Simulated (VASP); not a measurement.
# TiNCl: cell size against the level of theory, part 4 of 4

How close do the usual functionals, with and without dispersion, come to the cell of TiNCl? The start is a cell from a database of measured crystal structures.

VASP 6.6.1, plane waves and PAW; the level of theory is named at each step.

So far. Step 6 (Relaxation with BLYP + D3(BJ)): It ends at 16.09 Å³/atom, -3.5 % from the start, with -0.02 GPa left. The conventional cell has a = 3.264, b = 3.928 and c = 7.530 Å. Step 7 (Relaxation with AM05): It ends at 18.65 Å³/atom, +11.8 % from the start, with -0.05 GPa left. The conventional cell has a = 3.241, b = 3.928 and c = 8.793 Å.

## 8. Relaxation with optB88-vdW

This step: optB88-vdW; plane waves and PAW (Ti_sv, N, Cl) (VASP 6.6.1).

optB88-vdW pairs nonlocal correlation with a B88-type exchange refitted to the binding of molecular dimers.

Contents of INCAR:

```
SYSTEM = TiNCl
PREC = Accurate
ENCUT = 560
EDIFF = 1E-06
NELM = 100
ISMEAR = -1
SIGMA = 0.05
LREAL = .FALSE.
ALGO = Normal
GGA = BO
AGGAC = 0
LUSE_VDW = .TRUE.
PARAM1 = 0.1833333333
PARAM2 = 0.22
LASPH = .TRUE.
NBANDS = 30
LORBIT = 11
LWAVE = .FALSE.
LCHARG = .FALSE.
KPAR = 4
IBRION = 2
NSW = 60
ISIF = 3
EDIFFG = -0.01
```

Contents of POSCAR:

```
TiNCl
1.0
    3.2580000000      0.0000000000      0.0000000000
    0.0000000000      3.9370000000      0.0000000000
    0.0000000000      0.0000000000      7.8030000000
Ti N Cl
2 2 2
Direct
    0.0000000000      0.5000000000      0.1000000000
    0.5000000000      0.0000000000      0.9000000000
    0.5000000000      0.5000000000      0.9500000000
    0.0000000000      0.0000000000      0.0500000000
    0.5000000000      0.5000000000      0.3300000000
    0.0000000000      0.0000000000      0.6700000000
```

Contents of KPOINTS:

```
Automatic mesh
0
Gamma
7 6 3
0 0 0
```

PAW data sets: Ti_sv, N and Cl (PBE family, release 64).

Command:

```sh
mpirun -np 4 vasp_std
```

Output:

```text
[banner, memory and clock lines left out]
running    4 mpi-ranks, on    1 nodes
[...]
[... a notice as in an earlier step ...]

 [... a notice as in an earlier step ...]

 LDA part: xc-table for (Slater+PW92), standard interpolation
 POSCAR, INCAR and KPOINTS ok, starting setup
[...]
entering main loop
       N       E                     dE             d eps       ncg     rms          rms(c)
DAV:   1     0.630903979940E+03    0.63090E+03   -0.24414E+04  1920   0.178E+03
DAV:   2     0.586359510448E+02   -0.57227E+03   -0.54922E+03  1996   0.516E+02
DAV:   3    -0.411724658137E+02   -0.99808E+02   -0.96548E+02  3174   0.180E+02
DAV:   4    -0.481404877381E+02   -0.69680E+01   -0.69556E+01  2860   0.471E+01
[...]
DAV:  14    -0.336884951588E+02   -0.31337E-05   -0.26263E-05  2786   0.431E-02    0.111E-02
DAV:  15    -0.336884945920E+02    0.56677E-06   -0.11695E-05  2336   0.238E-02    0.344E-03
DAV:  16    -0.336884945482E+02    0.43820E-07   -0.64434E-07   960   0.862E-03
   1 F= -.33688495E+02 E0= -.33688462E+02  d E =-.336885E+02
[... from here on, the cycles between the ionic steps are left out ...]
   2 F= -.33696616E+02 E0= -.33696581E+02  d E =-.812109E-02
   3 F= -.33707346E+02 E0= -.33707312E+02  d E =-.188511E-01
   4 F= -.33708397E+02 E0= -.33708361E+02  d E =-.105134E-02
   5 F= -.33708411E+02 E0= -.33708376E+02  d E =-.106579E-02
   6 F= -.33708721E+02 E0= -.33708686E+02  d E =-.309613E-03
   7 F= -.33708721E+02 E0= -.33708686E+02  d E =-.309583E-03
   8 F= -.33708873E+02 E0= -.33708838E+02  d E =-.151810E-03
   9 F= -.33709159E+02 E0= -.33709125E+02  d E =-.438176E-03
  10 F= -.33708955E+02 E0= -.33708923E+02  d E =-.234146E-03
  11 F= -.33709205E+02 E0= -.33709172E+02  d E =-.484019E-03
  12 F= -.33709288E+02 E0= -.33709255E+02  d E =-.826216E-04
  13 F= -.33709298E+02 E0= -.33709265E+02  d E =-.931239E-04
  14 F= -.33709403E+02 E0= -.33709370E+02  d E =-.105112E-03
  15 F= -.33709505E+02 E0= -.33709471E+02  d E =-.206701E-03
  16 F= -.33709567E+02 E0= -.33709534E+02  d E =-.622293E-04
  17 F= -.33709623E+02 E0= -.33709589E+02  d E =-.117933E-03
  18 F= -.33709654E+02 E0= -.33709620E+02  d E =-.314512E-04
 trial-energy change:   -0.000031  1 .order   -0.000039   -0.000074   -0.000004
 step:   0.7342(harm=  0.7342)  dis= 0.00084  next Energy=   -33.709662 (dE=-0.391E-04)
 reached required accuracy - stopping structural energy minimisation
```

Wall time 8.6 min (4 MPI ranks of AMD EPYC 9R45, shared host); peak memory 2.1 GiB.

From OUTCAR (step 8):

```text
  Total        0.0302088     -0.0004386     -0.0078289      0.0000000      0.0000000      0.0000000
  in kB        0.4822401     -0.0070010     -0.1249773      0.0000000      0.0000000      0.0000000
  external PRESSURE =       0.1167540 kB  Pullay stress =       0.0000000 kB

 POSITION                                       TOTAL-FORCE (eV/Angst)
 -----------------------------------------------------------------------------------
      0.00000      1.97387      0.77369         0.000000      0.000000     -0.000898
      1.63431      0.00000      7.00429         0.000000      0.000000      0.000898
      1.63431      1.97387      7.39297         0.000000      0.000000     -0.000426
      0.00000      0.00000      0.38501         0.000000      0.000000      0.000426
      1.63431      1.97387      2.60992         0.000000      0.000000     -0.004870
      0.00000      0.00000      5.16807         0.000000      0.000000      0.004870
 -----------------------------------------------------------------------------------
    total drift:                                0.000000     -0.000000      0.000000

  FREE ENERGIE OF THE ION-ELECTRON SYSTEM (eV)
  ---------------------------------------------------
  free  energy   TOTEN  =       -33.7096542622 eV

  energy  without entropy=      -33.7095865420  energy(sigma->0) =      -33.70962040

[... 2 parts as in an earlier step ...]

[... 2 further parts left out ...]
[key lines of the parts left out:]
E-fermi :   3.8756
```

It ends at 16.73 Å³/atom, +0.3 % from the start, with 0.01 GPa left. The conventional cell has a = 3.269, b = 3.948 and c = 7.778 Å.

## 9. The cells as a table

This step: relaxed cells at several levels; plane waves and PAW (VASP 6.6.1).

No new run; the numbers come from the runs before.

Lengths are those of the conventional cell; cost is the wall time of each run, as given at its step, times its ranks, without the set-up around it. Results by level, by row:

```csv
level,volume (Å³/atom),change from the start (%),a (Å),b (Å),c (Å),cost (core minutes)
LDA,15.73,-5.7,3.209,3.896,7.546,15.1
PBEsol,17.18,3,3.235,3.926,8.116,11.9
r2SCAN,17.25,3.4,3.263,3.937,8.053,53.9
r2SCAN + rVV10,16.62,-0.4,3.257,3.93,7.79,72.5
BLYP + D3(BJ),16.09,-3.5,3.264,3.928,7.53,27.1
AM05,18.65,11.8,3.241,3.928,8.793,13.7
optB88-vdW,16.73,0.3,3.269,3.948,7.778,34.5
```

## 10. Summary of results

```
volume, LDA            : 15.73 Å³/atom
volume, PBEsol         : 17.18 Å³/atom
volume, r2SCAN         : 17.25 Å³/atom
volume, r2SCAN + rVV10 : 16.62 Å³/atom
volume, BLYP + D3(BJ)  : 16.09 Å³/atom
volume, AM05           : 18.65 Å³/atom
volume, optB88-vdW     : 16.73 Å³/atom
```

What this shows: For TiNCl the levels give volumes between 15.73 Å³/atom (LDA) and 18.65 Å³/atom (AM05), a spread of 18.6 %, while the cost of the finished runs spans a factor of 6.1. Within 1 % of experiment on every length: r2SCAN + rVV10 and optB88-vdW. The nearest, r2SCAN + rVV10, took 2.1 times the core time of optB88-vdW and lowers the largest miss from 0.41 to 0.19 %. Thermal and zero-point expansion, often some tenths of a per cent in length, bear on this order: with the measured lengths lowered by an assumed 0.4 % the nearest is still r2SCAN + rVV10. The costs hold the number of ionic steps as well as the price of the functional. Adding rVV10 to r2SCAN changes the volume by -3.6 % (a by -0.2 %, b by -0.2 % and c by -3.3 %). The bonds form layers, and the correction acts mostly on one axis: the spacing that dispersion holds. Within 0.02 Å all end in space group Pmmn; the runs can't lower the symmetry of the start. Each is a single relaxation on the plane waves of the start cell, so larger changes of volume carry a basis-set error that was not tested here.

Computed beside measured:

```
                                                       quantity  measured             LDA          PBEsol          r2SCAN  r2SCAN + rVV10   BLYP + D3(BJ)             AM05      optB88-vdW
lattice constant a (our axis b, matched by order of length) (Å)    3.9373  3.896 (-1.0 %)  3.926 (-0.3 %)  3.937 (+0.0 %)  3.930 (-0.2 %)  3.928 (-0.2 %)   3.928 (-0.2 %)  3.948 (+0.3 %)
lattice constant b (our axis a, matched by order of length) (Å)    3.2554  3.209 (-1.4 %)  3.235 (-0.6 %)  3.263 (+0.2 %)  3.257 (+0.1 %)  3.264 (+0.3 %)   3.241 (-0.4 %)  3.269 (+0.4 %)
                                         lattice constant c (Å)    7.7997  7.546 (-3.3 %)  8.116 (+4.1 %)  8.053 (+3.3 %)  7.790 (-0.1 %)  7.530 (-3.5 %)  8.793 (+12.7 %)  7.778 (-0.3 %)
```

Measured values from arxiv:1908.10978 (2019).

Verdict: For the lattice constant a, of the levels listed nearest comes r2SCAN (+0.0 %, good agreement) and farthest LDA (-1.0 %, fair agreement). For the lattice constant b, of the levels listed nearest comes r2SCAN + rVV10 (+0.1 %, good agreement) and farthest LDA (-1.4 %, fair agreement). For the lattice constant c, of the levels listed nearest comes r2SCAN + rVV10 (-0.1 %, good agreement) and farthest AM05 (+12.7 %, a clear miss). The grades are ours: good and fair within 0.7 and 1.5 % for the lattice constant a, 0.7 and 1.5 % for the lattice constant b and 0.8 and 2 % for the lattice constant c. For lattice constants the calculation has a static lattice, without zero-point motion or thermal expansion.

[Lines on the potential files, build, host, timing and source positions are cut from VASP's logs without a mark.]

[Logs are printed without paths, hosts, clocks, repeated set-up lines and the standing remarks that a program may print on its own settings, such as how far it seeks lower states.]

[Hosts, paths, dates, database ids (printed as entryN), source tags and the programs' standing remarks are cut or masked in the printed files.]

[A measured line is paired with the nearest computed mode of its activity, which favours agreement.]

[In band tables of VASP the shares of atoms and orbitals are scaled to a sum of 1 inside the atoms' spheres.]
